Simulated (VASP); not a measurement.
# Sn2Ir (Fm-3m) in VASP: a series of runs

One crystal, Sn2Ir, is run at these levels: PBEsol; tasks: single point.

All numbers are computed with VASP 6.6.1; they aren't measurements. Logs are shortened: lines on timing, memory, paths and dates and some standing lists are left out, and cuts for length are marked.

## Step 1: The crystal as given

Symmetry: Fm-3m, No. 225, cubic system. The conventional cell has a = 6.347 Å, b = 6.347 Å, c = 6.347 Å, α = 90.00°, β = 90.00°, γ = 90.00°. Sn (site symmetry -43m) is surrounded by 4 Ir at 2.75 Å. Ir (site symmetry m-3m) is surrounded by 8 Sn at 2.75 Å.

## Step 2: Single point, PBEsol

INCAR

```
SYSTEM = Sn2Ir
ALGO = Normal ; EDIFF = 1E-7
ENCUT = 520 ; GGA = PS
ISIF = 2 ; ISMEAR = 0
LASPH = .True. ; LCHARG = .True.
LELF = .True. ; LREAL = .False.
LVHAR = .True. ; LWAVE = .False.
NBANDS = 26 ; NELM = 100
PREC = Accurate ; SIGMA = 0.1
```

KPOINTS

```
k-points
0
Gamma
  12 12 12
  0 0 0
```

POSCAR

```
Sn2Ir
1.0
    0.0000000000      3.1737453995      3.1737453995
    3.1737453995      0.0000000000      3.1737453995
    3.1737453995      3.1737453995      0.0000000000
Sn Ir
2 1
Direct
    0.2500000000      0.2500000000      0.2500000000
    0.7500000000      0.7500000000      0.7500000000
    0.0000000000      0.0000000000      0.0000000000
```

Potentials or basis: VASP PAW PBE potentials, release 64 (Sn_d, Ir).

Command:

```sh
$ cat potpaw_PBE.64/Sn_d/POTCAR potpaw_PBE.64/Ir/POTCAR > POTCAR
$ mpirun -np 1 vasp_std > vasp.out
```

OUTCAR:

```text
SYSTEM = Sn2Ir
   EDIFF = 1E-7
   ENCUT = 520
   GGA = PS
   ISIF = 2
   ISMEAR = 0
   LASPH = .True.
   LREAL = .False.
   NELM = 100
   PREC = Accurate

 ion  position               nearest neighbor table
   1  0.250  0.250  0.250-   3 2.75   3 2.75   3 2.75   3 2.75   2 3.17   2 3.17   2 3.17   2 3.17
                             2 3.17   2 3.17
   2  0.750  0.750  0.750-   3 2.75   3 2.75   3 2.75   3 2.75   1 3.17   1 3.17   1 3.17   1 3.17
                             1 3.17   1 3.17
   3  0.000  0.000  0.000-   2 2.75   2 2.75   2 2.75   1 2.75   2 2.75   1 2.75   1 2.75   1 2.75

  LATTYP: Found a face centered cubic cell.
 ALAT       =     6.3474907990

  Lattice vectors:

 A1 = (   0.0000000000,   3.1737453995,   3.1737453995)
 A2 = (   3.1737453995,   0.0000000000,   3.1737453995)
 A3 = (   3.1737453995,   3.1737453995,   0.0000000000)

Analysis of symmetry for initial positions (statically):
=====================================================================
 Subroutine PRICEL returns:
 Original cell was already a primitive cell.

 Routine SETGRP: Setting up the symmetry group for a
 face centered cubic supercell.

 Subroutine GETGRP returns: Found 48 space group operations
 (whereof 48 operations were pure point group operations)
 out of a pool of 48 trial point group operations.

The static configuration has the point symmetry O_h .

Analysis of symmetry for dynamics (positions and initial velocities):
=====================================================================
 Subroutine PRICEL returns:
 Original cell was already a primitive cell.

 Routine SETGRP: Setting up the symmetry group for a
 face centered cubic supercell.

 Subroutine GETGRP returns: Found 48 space group operations
 (whereof 48 operations were pure point group operations)
 out of a pool of 48 trial point group operations.

The dynamic configuration has the point symmetry O_h .

 Subroutine INISYM returns: Found 48 space group operations
 (whereof 48 operations are pure point group operations),
 and found     1 'primitive' translations

----------------------------------------------------------------------------------------

                                     Primitive cell

  volume of cell :      63.9361

  direct lattice vectors                    reciprocal lattice vectors
     0.000000000  3.173745400  3.173745400    -0.157542568  0.157542568  0.157542568
     3.173745400  0.000000000  3.173745400     0.157542568 -0.157542568  0.157542568
     3.173745400  3.173745400  0.000000000     0.157542568  0.157542568 -0.157542568

  length of vectors
     4.488353787  4.488353787  4.488353787     0.272871732  0.272871732  0.272871732

  position of ions in fractional coordinates (direct lattice)
     0.250000000  0.250000000  0.250000000
     0.750000000  0.750000000  0.750000000
     0.000000000  0.000000000  0.000000000

  ion indices of the primitive-cell ions
   primitive index   ion index
                 1           1
                 2           2
                 3           3

----------------------------------------------------------------------------------------

 KPOINTS: k-points

Automatic generation of k-mesh.
 Grid dimensions read from file:
 generate k-points for:   12   12   12

 Generating k-lattice:

  Cartesian coordinates                     Fractional coordinates (reciprocal lattice)
    -0.013128547  0.013128547  0.013128547     0.083333333  0.000000000  0.000000000
     0.013128547 -0.013128547  0.013128547     0.000000000  0.083333333  0.000000000
     0.013128547  0.013128547 -0.013128547     0.000000000  0.000000000  0.083333333

  Length of vectors
     0.022739311  0.022739311  0.022739311

  Shift w.r.t. Gamma in fractional coordinates (k-lattice)
     0.000000000  0.000000000  0.000000000

 Subroutine IBZKPT returns following result:
 ===========================================

 Found     72 irreducible k-points:

 Following reciprocal coordinates:
            Coordinates               Weight
  0.000000  0.000000  0.000000      1.000000
  0.083333  0.000000  0.000000      8.000000
  0.166667  0.000000  0.000000      8.000000
  0.250000  0.000000  0.000000      8.000000
  0.333333  0.000000  0.000000      8.000000
  0.416667  0.000000  0.000000      8.000000
[... 16 lines left out ...]
  0.500000  0.166667  0.000000     24.000000
 -0.416667  0.166667  0.000000     24.000000
 [... further k-points ...]
   k-points           NKPTS =     72   k-points in BZ     NKDIM =     72   number of bands    NBANDS=     26
   number of dos      NEDOS =    301   number of ions     NIONS =      3
   total plane-waves  NPLWV =  46656
   dimension x,y,z NGX =    36 NGY =   36 NGZ =   36
   dimension x,y,z NGXF=    72 NGYF=   72 NGZF=   72
   ions per type =               2   1
   NGX,Y,Z   is equivalent  to a cutoff of  13.33, 13.33, 13.33 a.u.
   NGXF,Y,Z  is equivalent  to a cutoff of  26.67, 26.67, 26.67 a.u.
 SYSTEM =  Sn2Ir
   PREC   = accura    normal or accurate (medium, high low for compatibility)
   ISTART =      0    job   : 0-new  1-cont  2-samecut
   ICHARG =      2    charge: 1-file 2-atom 10-const
   ISPIN  =      1    spin polarized calculation?
   LNONCOLLINEAR =      F non collinear calculations
   LSORBIT =      F    spin-orbit coupling
   LASPH  =      T    aspherical Exc in radial PAW
   ENCUT  =  520.0 eV  38.22 Ry    6.18 a.u.   8.35  8.35  8.35*2*pi/ulx,y,z
   NELM   =    100;   NELMIN=  2; NELMDL= -5     # of ELM steps
   EDIFF  = 0.1E-06   stopping-criterion for ELM
   LREAL  =      F    real-space projection
   EDIFFG = 0.1E-05   stopping-criterion for IOM
   NSW    =      0    number of steps for IOM
   IBRION =     -1    ionic relax: 0-MD 1-quasi-New 2-CG
   NFREE  =      0    steps in history (QN), initial steepest desc. (CG)
   ISIF   =      2    stress and relaxation
   ISYM   =      2    0-nonsym 1-usesym 2-fastsym
   POTIM  = 0.5000    time-step for ionic-motion
   TEBEG  =    0.0;   TEEND  =   0.0 temperature during run
   PSTRESS=    0.0 pullay stress
   NELECT =      37.0000    total number of electrons
   NUPDOWN=      -1.0000    fix difference up-down
   EMIN   =  10.00;   EMAX   =-10.00  energy-range for DOS
   EFERMI =   0.00;   METHOD = LEGACY
   ISMEAR =     0;   SIGMA  =   0.10  broadening in eV -4-tet -1-fermi 0-gaus
   EFERMI_NEDOS =   21; number of points for ismear=-14 and -15
   IALGO  =     38    algorithm
   IMIX   =      4    mixing-type and parameters
     AMIX     =   0.40;   BMIX     =  1.00
     AMIX_MAG =   1.60;   BMIX_MAG =  1.00
  volume/ion in A,a.u.               =      21.31       143.82
  Fermi-wavevector in a.u.,A,eV,Ry     =   1.364248  2.578055 25.322790  1.861173
  Thomas-Fermi vector in A             =   2.490580
   LORBIT       =      0    0 simple, 1 ext, 2 COOP (PROOUT), +10 PAW based schemes
   GGA     = PS    functional components
   LHFCALC =     F    Hartree Fock is set to
   AEXX    =    0.0000 exact exchange contribution
   IVDW    =     0    specifies the selected vdW correction
   LEPSILON=     F    determine dielectric tensor
   LRPA    =     F    only Hartree local field effects (RPA)
 non-spin polarized calculation
 Gauss-broadening in eV      SIGMA  =   0.10
  energy-cutoff  :      520.00
  volume of cell :       63.94
 maximum number of plane-waves:      1759
 NGX is ok and might be reduce to    36
   NGX = 17   NGY = 17   NGZ = 17

 number of electron      37.0000003 magnetization

 Free energy of the ion-electron system (eV)
  ---------------------------------------------------
  ext. energy  EPLUGINS =         0.00000000
  ---------------------------------------------------
  free energy    TOTEN  =       -19.24906558 eV

  energy without entropy =      -19.23980401  energy(sigma->0) =      -19.24443480

 E-fermi :   8.7938     XC(G=0): -11.4776

 val. band max:        8.7887150255   @ k =   0.2500   0.2500   0.0000
 cond. band min:       8.8037430501   @ k =   0.3333   0.1667   0.0000
 fundamental gap:      0.0150280246
 Fermi energy:         8.7938224470

 k-point     1 :       0.0000    0.0000    0.0000
  band No.  band energies     occupation
      1     -12.6186      2.00000
      2     -12.6186      2.00000
      3     -12.5025      2.00000
      4     -12.5025      2.00000
      5     -12.5025      2.00000
      6     -12.3410      2.00000
[... 18 lines left out ...]
     25      13.3828      0.00000
     26      13.3828      0.00000

 k-point     2 :       0.0833    0.0000    0.0000
  band No.  band energies     occupation
      1     -12.6117      2.00000
      2     -12.6117      2.00000
      3     -12.5018      2.00000
      4     -12.4996      2.00000
      5     -12.4996      2.00000
      6     -12.3436      2.00000
[... 18 lines left out ...]
     25      13.7557      0.00000
     26      13.7557      0.00000

 k-point     3 :       0.1667    0.0000    0.0000
  band No.  band energies     occupation
      1     -12.5915      2.00000
      2     -12.5915      2.00000
      3     -12.4986      2.00000
      4     -12.4913      2.00000
      5     -12.4913      2.00000
      6     -12.3511      2.00000
[... 18 lines left out ...]
     25      14.5252      0.00000
     26      14.5252      0.00000

 k-point     4 :       0.2500    0.0000    0.0000
  band No.  band energies     occupation
      1     -12.5594      2.00000
      2     -12.5594      2.00000
      3     -12.4908      2.00000
      4     -12.4780      2.00000
      5     -12.4780      2.00000
      6     -12.3633      2.00000
[... 18 lines left out ...]
     25      15.4162      0.00000
     26      15.4162      0.00000

 k-point     5 :       0.3333    0.0000    0.0000
  band No.  band energies     occupation
      1     -12.5175      2.00000
      2     -12.5175      2.00000
      3     -12.4767      2.00000
      4     -12.4609      2.00000
      5     -12.4609      2.00000
      6     -12.3793      2.00000
[... 18 lines left out ...]
     25      16.3610      0.00000
     26      16.3610      0.00000

 k-point     6 :       0.4167    0.0000    0.0000
  band No.  band energies     occupation
      1     -12.4688      2.00000
      2     -12.4688      2.00000
      3     -12.4572      2.00000
      4     -12.4414      2.00000
      5     -12.4414      2.00000
      6     -12.3988      2.00000
[... 427 lines left out ...]
 k-point    21 :       0.3333    0.1667    0.0000
  band No.  band energies     occupation
      1     -12.5829      2.00000
      2     -12.5087      2.00000
      3     -12.4830      2.00000
      4     -12.4565      2.00000
      5     -12.4564      2.00000
      6     -12.3841      2.00000
[... 18 lines left out ...]
     25      16.9759      0.00000
     26      17.3972      0.00000

 k-point    22 :       0.4167    0.1667    0.0000
  band No.  band energies     occupation
      1     -12.5507      2.00000
      2     -12.4964      2.00000
      3     -12.4395      2.00000
      4     -12.4392      2.00000
      5     -12.4371      2.00000
      6     -12.4063      2.00000
[... 18 lines left out ...]
     25      17.9840      0.00000
     26      18.0969      0.00000

 k-point    23 :       0.5000    0.1667    0.0000
  band No.  band energies     occupation
      1     -12.5098      2.00000
      2     -12.4779      2.00000
      3     -12.4478      2.00000
      4     -12.4286      2.00000
      5     -12.4238      2.00000
      6     -12.4157      2.00000
[... 18 lines left out ...]
     25      17.9757      0.00000
     26      18.2098      0.00000

 k-point    24 :      -0.4167    0.1667    0.0000
  band No.  band energies     occupation
      1     -12.4910      2.00000
      2     -12.4627      2.00000
      3     -12.4585      2.00000
      4     -12.4461      2.00000
      5     -12.4355      2.00000
      6     -12.4015      2.00000
[... 18 lines left out ...]
     25      16.8717      0.00000
     26      17.4684      0.00000

 [... further k-points ...]

------------------------ aborting loop because EDIFF is reached ----------------------------------------

  FORCE on cell =-STRESS in cart. coord.  units (eV):
  Direction    XX          YY          ZZ          XY          YZ          ZX
  --------------------------------------------------------------------------------------
  -------------------------------------------------------------------------------------
  Total       -0.0023151     -0.0023151     -0.0023151      0.0000000      0.0000000      0.0000000
  in kB       -0.0580146     -0.0580146     -0.0580146      0.0000000      0.0000000      0.0000000
  external PRESSURE =      -0.0580146 kB  Pullay stress =       0.0000000 kB

 VOLUME and BASIS-vectors are now :
 -----------------------------------------------------------------------------
  energy-cutoff  :      520.00
  volume of cell :       63.94
      direct lattice vectors                 reciprocal lattice vectors
     0.000000000  3.173745400  3.173745400    -0.157542568  0.157542568  0.157542568
     3.173745400  0.000000000  3.173745400     0.157542568 -0.157542568  0.157542568
     3.173745400  3.173745400  0.000000000     0.157542568  0.157542568 -0.157542568

 POSITION                                       TOTAL-FORCE (eV/Angst)
 -----------------------------------------------------------------------------------
      1.58687      1.58687      1.58687        -0.000000     -0.000000     -0.000000
      4.76062      4.76062      4.76062         0.000000      0.000000      0.000000
      0.00000      0.00000      0.00000        -0.000000     -0.000000     -0.000000
 -----------------------------------------------------------------------------------
    total drift:                                0.000000      0.000000      0.000000

  FREE ENERGIE OF THE ION-ELECTRON SYSTEM (eV)
  ---------------------------------------------------
  free  energy   TOTEN  =       -19.2490655829 eV

  energy  without entropy=      -19.2398040086  energy(sigma->0) =      -19.24443480
```

Run time: 1.8 min. Hardware: 1 thread of Intel Xeon 6975P-C (Granite Rapids), shared host; peak memory 0.26 GiB.

What came out:

| Property | Result |
| --- | --- |
| Free energy | -19.2491 eV |
| Pressure | 0.0 GPa |
| Band gap on the k mesh | none (metal or under the smearing width) |

Caveat: the PAW data sets were made with another functional, which shifts forces and pressure a little. The run has no spin-orbit coupling, so splittings on Ir are missing.

## Step 3: Single point, PBEsol (equal strain along all axes, cell held, atoms relaxed: -3.0 %)

INCAR

```
  PREC = Accurate
  ENCUT = 520
  EDIFF = 1E-6
  ISMEAR = 0
  SIGMA = 0.1
  LREAL = F
  LASPH = T
  NELM = 100
  ALGO = Fast
  ISIF = 2
  LWAVE = F
  LCHARG = F
  GGA = PS
  NBANDS = 46
```

KPOINTS

```
regular mesh
0
Gamma
  8 8 6
```

POSCAR

```
Sn2Ir
1.0
    3.0785330376      3.0785330376      0.0000000000
   -3.0785330376      3.0785330376      0.0000000000
    0.0000000000      0.0000000000      6.1570660751
Sn Ir
4 2
Direct
    0.0000000000      0.5000000000      0.7500000000
    0.5000000000      0.0000000000      0.7500000000
    0.5000000000      0.0000000000      0.2500000000
    0.0000000000      0.5000000000      0.2500000000
    0.0000000000      0.0000000000      0.0000000000
    0.5000000000      0.5000000000      0.5000000000
```

Potentials or basis: VASP PAW PBE potentials, release 64 (Sn_d, Ir).

Command:

```sh
$ cat potpaw_PBE.64/Sn_d/POTCAR potpaw_PBE.64/Ir/POTCAR > POTCAR
$ mpirun -np 1 vasp_std > vasp.out
```

It took 2.6 min on 1 thread of Intel Xeon 6975P-C (Granite Rapids), shared host; peak memory 0.38 GiB.

Results (log left out):

```
Free energy            : -38.0287 eV
Pressure               : 14.9 GPa
Band gap on the k mesh : none (metal or under the smearing width)
```

Levels at points of the mesh, in eV from the Fermi level:
```
           k point  band 34  band 35  band 36  band 37  band 38  band 39  band 40  band 41
(0.00, 0.00, 0.00)    -2.38    -2.25    -1.72     1.75     3.49     3.92     3.92     3.92
(0.50, 0.00, 0.00)    -2.12    -1.29    -1.29     0.54     0.54     2.62     2.62     3.21
(0.50, 0.50, 0.00)    -2.75    -2.39    -2.39    -2.25    -2.25     1.75     1.75     3.48
(0.00, 0.00, 0.50)    -0.55    -0.02    -0.02    -0.02    -0.02     0.66     0.66     3.47
(0.50, 0.00, 0.50)    -2.32    -0.07    -0.07    -0.07    -0.07     1.40     1.40     3.26
(0.50, 0.50, 0.50)    -2.73    -2.27    -2.27    -0.91    -0.91     3.85     3.85     3.85
```

Caveat: the PAW data sets were made with another functional, which shifts forces and pressure a little.

## Step 4: Single point, PBEsol (equal strain along all axes, cell held, atoms relaxed: +1.5 %)

INCAR

```
  PREC = Accurate
  ENCUT = 520
  EDIFF = 1E-6
  ISMEAR = 0
  SIGMA = 0.1
  LREAL = False
  LASPH = True
  NELM = 100
  ALGO = Fast
  ISIF = 2
  LWAVE = False
  LCHARG = False
  GGA = PS
  NBANDS = 46
```

KPOINTS is that of step 3.

Edit POSCAR of step 3 so:

```diff
@@ -2,5 +2,5 @@
 1.0
-    3.0785330376      3.0785330376      0.0000000000
-   -3.0785330376      3.0785330376      0.0000000000
-    0.0000000000      0.0000000000      6.1570660751
+    3.2213515805      3.2213515805      0.0000000000
+   -3.2213515805      3.2213515805      0.0000000000
+    0.0000000000      0.0000000000      6.4427031611
 Sn Ir
```

Command:

```sh
$ cat potpaw_PBE.64/Sn_d/POTCAR potpaw_PBE.64/Ir/POTCAR > POTCAR
$ mpirun -np 1 vasp_std > vasp.out
```

Wall time 3.4 min (1 thread of Intel Xeon 6975P-C (Granite Rapids), shared host); peak memory 0.44 GiB.

Results (log left out):

| Item | Value |
| --- | --- |
| Free energy | -38.4051 eV |
| Pressure | -5.1 GPa |
| Band gap on the k mesh | none (metal or under the smearing width) |

Levels at points of the mesh, in eV from the Fermi level:
```
           k point  band 35  band 36  band 37  band 38  band 39  band 40
(0.00, 0.00, 0.00)    -1.93    -1.77     1.15     3.30     3.51     3.51
(0.50, 0.00, 0.00)    -1.11    -1.11     0.52     0.52     2.30     2.30
(0.50, 0.50, 0.00)    -2.01    -2.01    -1.76    -1.76     1.15     1.15
(0.00, 0.00, 0.50)     0.05     0.05     0.05     0.05     0.08     0.08
(0.50, 0.00, 0.50)     0.02     0.02     0.02     0.02     1.28     1.28
(0.50, 0.50, 0.50)    -1.82    -1.82    -0.70    -0.70     3.22     3.22
```

Caveat: the PAW data sets were made with another functional, which shifts forces and pressure a little.

## Step 5: Overview

| cell | k mesh | gap on the mesh (eV) | pressure (GPa) |
| --- | --- | --- | --- |
| as given | 12 × 12 × 12 | none | 0.0 |
| equal strain along all axes, cell held, atoms relaxed: -3.0 % | 8 × 8 × 6 | none | 14.9 |
| equal strain along all axes, cell held, atoms relaxed: +1.5 % | 8 × 8 × 6 | none | -5.1 |

Alike in all rows: task single point; level PBEsol; potentials or basis VASP PAW PBE potentials, release 64 (Sn_d, Ir); no spin polarisation; cutoff (eV) 520; smearing gaussian 0.1 eV.

Caveats: the PAW data sets were made with another functional, which shifts forces and pressure a little.

Total energies depend on the potentials used, so only differences within one code and one set of settings carry meaning.
